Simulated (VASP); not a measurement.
# KCeS2: structure and properties in VASP, part 9 of 11

What structure and properties does PBEsol + U give KCeS2, and how near are they to the measured ones? The start is a computed cell from the Materials Project.

VASP 6.6.1, plane waves and PAW; the level of theory is named at each step.

Still holding for the runs below: The cell holds one magnetic atom, so no antiferromagnetic order fits into it. Experiment finds antiferromagnetic order in this phase (below 0.38 K, arxiv:2005.06300), so this ferromagnetic run describes another state. DFT+U on an f shell has many metastable occupations, and no search among them was made.

So far, gap on the k-mesh (eV): step 2 (magnetic order: ferromagnetic) 2.29; step 6 (relaxing cell and atoms (PBEsol + U)) 2.29; step 10 (total and projected DOS (PBEsol + U)) 2.26.

### Step 12. Volume scan with PBEsol + U, volume scale 0.94

Level of this step: PBEsol, DFT+U (Ce f 6 eV), spin-polarised from a ferromagnetic start; plane waves and PAW (K_sv, Ce, S) (VASP).

An equation of state needs energies on both sides of the minimum, all on one mesh and cutoff.

Input file INCAR:

```
SYSTEM = KCeS2
PREC = Accurate
ENCUT = 400
EDIFF = 1E-06
NELM = 150
ISMEAR = 0
SIGMA = 0.05
LREAL = .FALSE.
ALGO = Normal
GGA = PS
NBANDS = 25
ISPIN = 2
MAGMOM = -0 0.992 -0.01 -0.01
LDAU = .TRUE.
LDAUTYPE = 2
LDAUL = -1 3 -1
LDAUU = 0 6 0
LDAUJ = 0 0 0
LDAUPRINT = 1
LASPH = .TRUE.
LMAXMIX = 6
AMIX = 0.2
BMIX = 1E-04
AMIX_MAG = 0.8
BMIX_MAG = 1E-04
LORBIT = 11
LWAVE = .FALSE.
LCHARG = .FALSE.
KPAR = 8
ISIF = 2
```

Input file POSCAR:

```
KCeS2
1.0
    2.0611525783      1.1900069960      7.1101554613
   -2.0611525783      1.1900069960      7.1101554613
    0.0000000000     -2.3800139919      7.1101554613
K Ce S
1 1 2
Direct
    0.5000000000      0.5000000000      0.5000000000
    0.0000000000      0.0000000000      0.0000000000
    0.2629669045      0.2629669045      0.2629669045
    0.7370330955      0.7370330955      0.7370330955
```

Input file KPOINTS:

```
Automatic mesh
0
Gamma
7 7 7
0 0 0
```

Potentials, in the order of the species: K_sv, Ce and S (PBE family, release 64).

On the command line:

```bash
$ mpirun -np 8 vasp_std
```

The program printed:

```text
[... set-up lines as in an earlier step ...]
 entering main loop
       N       E                     dE             d eps       ncg     rms          rms(c)
DAV:   1     0.297316405451E+03    0.29732E+03   -0.11396E+04  4400   0.109E+03
DAV:   2     0.209992010306E+02   -0.27632E+03   -0.25077E+03  5351   0.271E+02
DAV:   3    -0.204827208708E+02   -0.41482E+02   -0.40578E+02  5868   0.118E+02
DAV:   4    -0.230737952230E+02   -0.25911E+01   -0.25771E+01  7347   0.249E+01
DAV:   5    -0.232064918293E+02   -0.13270E+00   -0.13254E+00  6802   0.573E+00    0.124E+01
DAV:   6    -0.210392228863E+02    0.21673E+01   -0.49848E+00  6141   0.121E+01    0.719E+00
DAV:   7    -0.210964327480E+02   -0.57210E-01   -0.21939E+00  7668   0.596E+00    0.741E+00
DAV:   8    -0.211304878743E+02   -0.34055E-01   -0.36265E-01  6268   0.314E+00    0.738E+00
DAV:   9    -0.214062778234E+02   -0.27579E+00   -0.67882E-01  7133   0.105E+00    0.799E+00
DAV:  10    -0.215258843390E+02   -0.11961E+00   -0.18560E+01  7033   0.342E+00    0.717E+00
DAV:  11    -0.214564228490E+02    0.69461E-01   -0.12393E-01  7285   0.240E+00    0.695E+00
DAV:  12    -0.146721833779E+02    0.67842E+01   -0.19500E+00  7400   0.126E+01    0.100E+01
DAV:  13    -0.959560265385E+01    0.50766E+01   -0.23077E+00  6988   0.109E+01    0.982E+00
DAV:  14    -0.817228111904E+01    0.14233E+01   -0.18589E-01  8306   0.491E+00    0.106E+01
DAV:  15    -0.524598042542E+01    0.29263E+01   -0.60195E-02  5935   0.300E+00    0.117E+01
DAV:  16    -0.194207035553E+02   -0.14175E+02   -0.14662E+00  6084   0.132E+01    0.484E+00
DAV:  17    -0.221729135635E+02   -0.27522E+01   -0.24158E+01  7241   0.105E+01    0.396E+00
DAV:  18    -0.226208403925E+02   -0.44793E+00   -0.17718E+00  7139   0.486E+00    0.384E+00
DAV:  19    -0.224921433082E+02    0.12870E+00   -0.97825E-02  7673   0.155E+00    0.377E+00
DAV:  20    -0.226095590750E+02   -0.11742E+00   -0.97511E-02  6326   0.219E+00    0.271E+00
DAV:  21    -0.227063715660E+02   -0.96812E-01   -0.12698E-01  6409   0.287E+00    0.178E+00
DAV:  22    -0.228015190919E+02   -0.95148E-01   -0.67047E-02  7283   0.219E+00    0.805E-01
DAV:  23    -0.227716265409E+02    0.29893E-01   -0.24032E-02  7181   0.101E+00    0.834E-01
DAV:  24    -0.227792626874E+02   -0.76361E-02   -0.17788E-02  6586   0.897E-01    0.687E-01
DAV:  25    -0.227931619658E+02   -0.13899E-01   -0.39694E-03  7890   0.433E-01    0.514E-01
DAV:  26    -0.228002879739E+02   -0.71260E-02   -0.17554E-03  7329   0.379E-01    0.324E-01
DAV:  27    -0.228007328544E+02   -0.44488E-03   -0.71252E-04  7380   0.134E-01    0.306E-01
DAV:  28    -0.227999929655E+02    0.73989E-03   -0.10135E-03  6261   0.269E-01    0.219E-01
DAV:  29    -0.227999222568E+02    0.70709E-04   -0.46942E-04  6794   0.142E-01    0.144E-01
DAV:  30    -0.227998410206E+02    0.81236E-04   -0.35896E-04  7598   0.120E-01    0.999E-02
DAV:  31    -0.227997727023E+02    0.68318E-04   -0.20550E-04  6734   0.963E-02    0.531E-02
DAV:  32    -0.227996958855E+02    0.76817E-04   -0.14316E-04  7514   0.990E-02    0.603E-02
DAV:  33    -0.227997010238E+02   -0.51383E-05   -0.25232E-05  6600   0.225E-02    0.579E-02
DAV:  34    -0.227997316732E+02   -0.30649E-04   -0.21422E-05  7059   0.325E-02    0.398E-02
DAV:  35    -0.227996966152E+02    0.35058E-04   -0.25919E-05  7197   0.442E-02    0.340E-02
DAV:  36    -0.227997286169E+02   -0.32002E-04   -0.12019E-05  7169   0.239E-02    0.191E-02
DAV:  37    -0.227997416979E+02   -0.13081E-04   -0.10968E-05  6552   0.303E-02    0.130E-02
DAV:  38    -0.227997418179E+02   -0.12004E-06   -0.12784E-06  4424   0.566E-03
   1 F= -.22799742E+02 E0= -.22799742E+02  d E =-.107130E-18  mag=     1.0001
```

Wall time 9.1 min (8 MPI ranks of Intel Xeon Platinum 8259CL at 2.50GHz (Skylake/Cascade Lake), shared host); peak memory 4.6 GiB; 48 min of CPU time.

OUTCAR, selected parts (step 12):

```text
   ENCUT  =  400.0 eV  29.40 Ry    5.42 a.u.  12.23 12.23 12.23*2*pi/ulx,y,z

   NELECT =      33.0000    total number of electrons

atom =   2  type =  2  l = 3

 onsite density matrix

spin component  1

  0.4324  0.0000  0.0000  0.4750 -0.0000  0.0000  0.0000
  0.0000  0.0135 -0.0000 -0.0000  0.0034  0.0000 -0.0000
  0.0000 -0.0000  0.0055  0.0000 -0.0000  0.0034 -0.0000
  0.4750 -0.0000  0.0000  0.5692  0.0000  0.0000 -0.0000
 -0.0000  0.0034 -0.0000  0.0000  0.0055  0.0000  0.0000
  0.0000  0.0000  0.0034  0.0000  0.0000  0.0135 -0.0000
  0.0000 -0.0000 -0.0000 -0.0000  0.0000 -0.0000  0.0054

spin component  2

  0.0107  0.0000  0.0000 -0.0087 -0.0000 -0.0000  0.0000
  0.0000  0.0116 -0.0000 -0.0000  0.0027 -0.0000 -0.0000
  0.0000 -0.0000  0.0049 -0.0000 -0.0000  0.0027 -0.0000
 -0.0087 -0.0000 -0.0000  0.0074  0.0000  0.0000 -0.0000
 -0.0000  0.0027 -0.0000  0.0000  0.0049  0.0000  0.0000
 -0.0000 -0.0000  0.0027  0.0000  0.0000  0.0116 -0.0000
  0.0000 -0.0000 -0.0000 -0.0000  0.0000 -0.0000  0.0051

 occupancies and eigenvectors

  o =  0.0001  v =  0.0000  0.0000  0.0000  0.0000  0.0000  0.0000  0.0000 -0.6371  0.0000  0.0000 -0.7708 -0.0000  0.0000  0.0000      0.0000  0.0000  0.0000  0.0000  0.0000  0.0000  0.0000  0.0000  0.0000  0.0000  0.0000  0.0000  0.0000  0.0000
  o =  0.0040  v =  0.0000  0.0000  0.0000  0.0000  0.0000  0.0000  0.0000  0.0000 -0.3327  0.0000 -0.0000  0.9430 -0.0000 -0.0000      0.0000  0.0000  0.0000  0.0000  0.0000  0.0000  0.0000  0.0000  0.0000  0.0000  0.0000  0.0000  0.0000  0.0000
  o =  0.0040  v =  0.0000  0.0000  0.0000  0.0000  0.0000  0.0000  0.0000 -0.0000  0.0000  0.9430  0.0000 -0.0000 -0.3327 -0.0000      0.0000  0.0000  0.0000  0.0000  0.0000  0.0000  0.0000  0.0000  0.0000  0.0000  0.0000  0.0000  0.0000  0.0000
  o =  0.0043  v =  0.0000 -0.3450  0.0000 -0.0000  0.9386 -0.0000 -0.0000  0.0000  0.0000  0.0000  0.0000  0.0000  0.0000  0.0000      0.0000  0.0000  0.0000  0.0000  0.0000  0.0000  0.0000  0.0000  0.0000  0.0000  0.0000  0.0000  0.0000  0.0000
  o =  0.0043  v =  0.0000 -0.0000 -0.9386 -0.0000  0.0000  0.3450  0.0000  0.0000  0.0000  0.0000  0.0000  0.0000  0.0000  0.0000      0.0000  0.0000  0.0000  0.0000  0.0000  0.0000  0.0000  0.0000  0.0000  0.0000  0.0000  0.0000  0.0000  0.0000
  o =  0.0051  v =  0.0000  0.0000  0.0000  0.0000  0.0000  0.0000  0.0000  0.0000 -0.0000  0.0000  0.0000  0.0000  0.0000  1.0000      0.0000  0.0000  0.0000  0.0000  0.0000  0.0000  0.0000  0.0000  0.0000  0.0000  0.0000  0.0000  0.0000  0.0000
  o =  0.0054  v =  0.0000 -0.0000  0.0000 -0.0000  0.0000  0.0000  1.0000  0.0000  0.0000  0.0000  0.0000  0.0000  0.0000  0.0000      0.0000  0.0000  0.0000  0.0000  0.0000  0.0000  0.0000  0.0000  0.0000  0.0000  0.0000  0.0000  0.0000  0.0000
  o =  0.0126  v =  0.0000  0.0000  0.0000  0.0000  0.0000  0.0000  0.0000 -0.0000 -0.9430 -0.0000 -0.0000 -0.3327 -0.0000 -0.0000      0.0000  0.0000  0.0000  0.0000  0.0000  0.0000  0.0000  0.0000  0.0000  0.0000  0.0000  0.0000  0.0000  0.0000
  o =  0.0126  v =  0.0000  0.0000  0.0000  0.0000  0.0000  0.0000  0.0000 -0.0000  0.0000 -0.3327  0.0000  0.0000 -0.9430  0.0000      0.0000  0.0000  0.0000  0.0000  0.0000  0.0000  0.0000  0.0000  0.0000  0.0000  0.0000  0.0000  0.0000  0.0000
  o =  0.0148  v = -0.0000  0.9386 -0.0000  0.0000  0.3450 -0.0000  0.0000  0.0000  0.0000  0.0000  0.0000  0.0000  0.0000  0.0000      0.0000  0.0000  0.0000  0.0000  0.0000  0.0000  0.0000  0.0000  0.0000  0.0000  0.0000  0.0000  0.0000  0.0000
  o =  0.0148  v = -0.0000 -0.0000 -0.3450  0.0000 -0.0000 -0.9386  0.0000  0.0000  0.0000  0.0000  0.0000  0.0000  0.0000  0.0000      0.0000  0.0000  0.0000  0.0000  0.0000  0.0000  0.0000  0.0000  0.0000  0.0000  0.0000  0.0000  0.0000  0.0000
  o =  0.0179  v =  0.0000  0.0000  0.0000  0.0000  0.0000  0.0000  0.0000 -0.7708 -0.0000  0.0000  0.6371  0.0000  0.0000 -0.0000      0.0000  0.0000  0.0000  0.0000  0.0000  0.0000  0.0000  0.0000  0.0000  0.0000  0.0000  0.0000  0.0000  0.0000
  o =  0.0209  v = -0.7558  0.0000  0.0000  0.6548  0.0000  0.0000 -0.0000  0.0000  0.0000  0.0000  0.0000  0.0000  0.0000  0.0000      0.0000  0.0000  0.0000  0.0000  0.0000  0.0000  0.0000  0.0000  0.0000  0.0000  0.0000  0.0000  0.0000  0.0000
  o =  0.9807  v = -0.6548 -0.0000 -0.0000 -0.7558  0.0000 -0.0000  0.0000  0.0000  0.0000  0.0000  0.0000  0.0000  0.0000  0.0000      0.0000  0.0000  0.0000  0.0000  0.0000  0.0000  0.0000  0.0000  0.0000  0.0000  0.0000  0.0000  0.0000  0.0000

 E-fermi :   3.0386

 spin component 1
 k-point     1 :       0.0000    0.0000    0.0000
  band No.  band energies     occupation
    ...
     13       0.9988      1.00000
     14       1.9587      1.00000
     15       2.5083      1.00000
     16       2.7250      1.00000
     17       2.7250      1.00000
     18       6.1956      0.00000
     19       6.1956      0.00000
     20       6.7204      0.00000
     21       6.9757      0.00000
     22       8.0419      0.00000
    ...

 k-point     2 :       0.1429    0.0000    0.0000
  band No.  band energies     occupation
    ...
     13       1.1030      1.00000
     14       1.9785      1.00000
     15       2.0860      1.00000
     16       2.5512      1.00000
     17       2.5550      1.00000
     18       6.0484      0.00000
     19       6.5478      0.00000
     20       6.8761      0.00000
     21       7.4646      0.00000
     22       7.6697      0.00000
    ...

  Total        2.6313735      2.6313735      2.2298446      0.0000000      0.0000000      0.0000000
  in kB       40.2905387     40.2905387     34.1424884      0.0000000      0.0000000      0.0000000
  external PRESSURE =      38.2411886 kB  Pullay stress =       0.0000000 kB

 POSITION                                       TOTAL-FORCE (eV/Angst)
 -----------------------------------------------------------------------------------
      0.00000      0.00000     10.66523         0.000000     -0.000000      0.000000
      0.00000      0.00000      0.00000         0.000000     -0.000000      0.000000
      0.00000      0.00000      5.60921         0.000000     -0.000000     -0.362771
      0.00000      0.00000     15.72126         0.000000      0.000000      0.362771
 -----------------------------------------------------------------------------------
    total drift:                               -0.000000     -0.000000     -0.000000

  FREE ENERGIE OF THE ION-ELECTRON SYSTEM (eV)
  ---------------------------------------------------
  free  energy   TOTEN  =       -22.7997418179 eV

  energy  without entropy=      -22.7997418179  energy(sigma->0) =      -22.79974182

 magnetization (x)
# of ion       s       p       d       f       tot
--------------------------------------------------
    1       -0.000  -0.000  -0.000   0.000  -0.000
    2       -0.002  -0.005   0.011   0.987   0.991
    3       -0.001  -0.009   0.000   0.000  -0.010
    4       -0.001  -0.009   0.000   0.000  -0.010
--------------------------------------------------
tot         -0.004  -0.023   0.010   0.987   0.971

[... 3 parts as in an earlier step ...]

[... 18 further parts left out ...]
```

The scan keeps the cell's shape and the fractional positions fixed.

Numbers from this step:

| Quantity | Value |
| --- | --- |
| SCF cycles | 38 |
| free energy (TOTEN) | -22.80 eV |
| Fermi energy | 3.039 eV |
| pressure | 3.824 GPa |
| moment of the cell, from the last line of the log | 1.000 μB |
| conduction bottom at k | -0.4286, -0.4286, 0.1429 |
| least direct gap on the k-mesh, within one spin | 2.563 eV |
| gap on the k-mesh | 2.222 eV |

Force by atom:

| atom | x (eV/Å) | y (eV/Å) | z (eV/Å) | size |
| --- | --- | --- | --- | --- |
| K1 | 0.000 | 0.000 | 0.000 | 0.000 |
| Ce2 | 0.000 | 0.000 | 0.000 | 0.000 |
| S3 | 0.000 | 0.000 | -0.363 | 0.363 |
| S4 | 0.000 | 0.000 | 0.363 | 0.363 |

The pressure here is 3.82 GPa.

(Part 9 of 11 ends here.)

[Lines on the potential files, build, host, timing and source positions are cut from VASP's logs without a mark.]

[Logs are printed without paths, hosts, clocks, repeated set-up lines and the standing remarks that a program may print on its own settings, such as how far it seeks lower states.]

[Hosts, paths, dates, database ids (printed as entryN), source tags and the programs' standing remarks are cut or masked in the printed files.]

[A measured line is paired with the nearest computed mode of its activity, which favours agreement.]

[In band tables of VASP the shares of atoms and orbitals are scaled to a sum of 1 inside the atoms' spheres.]
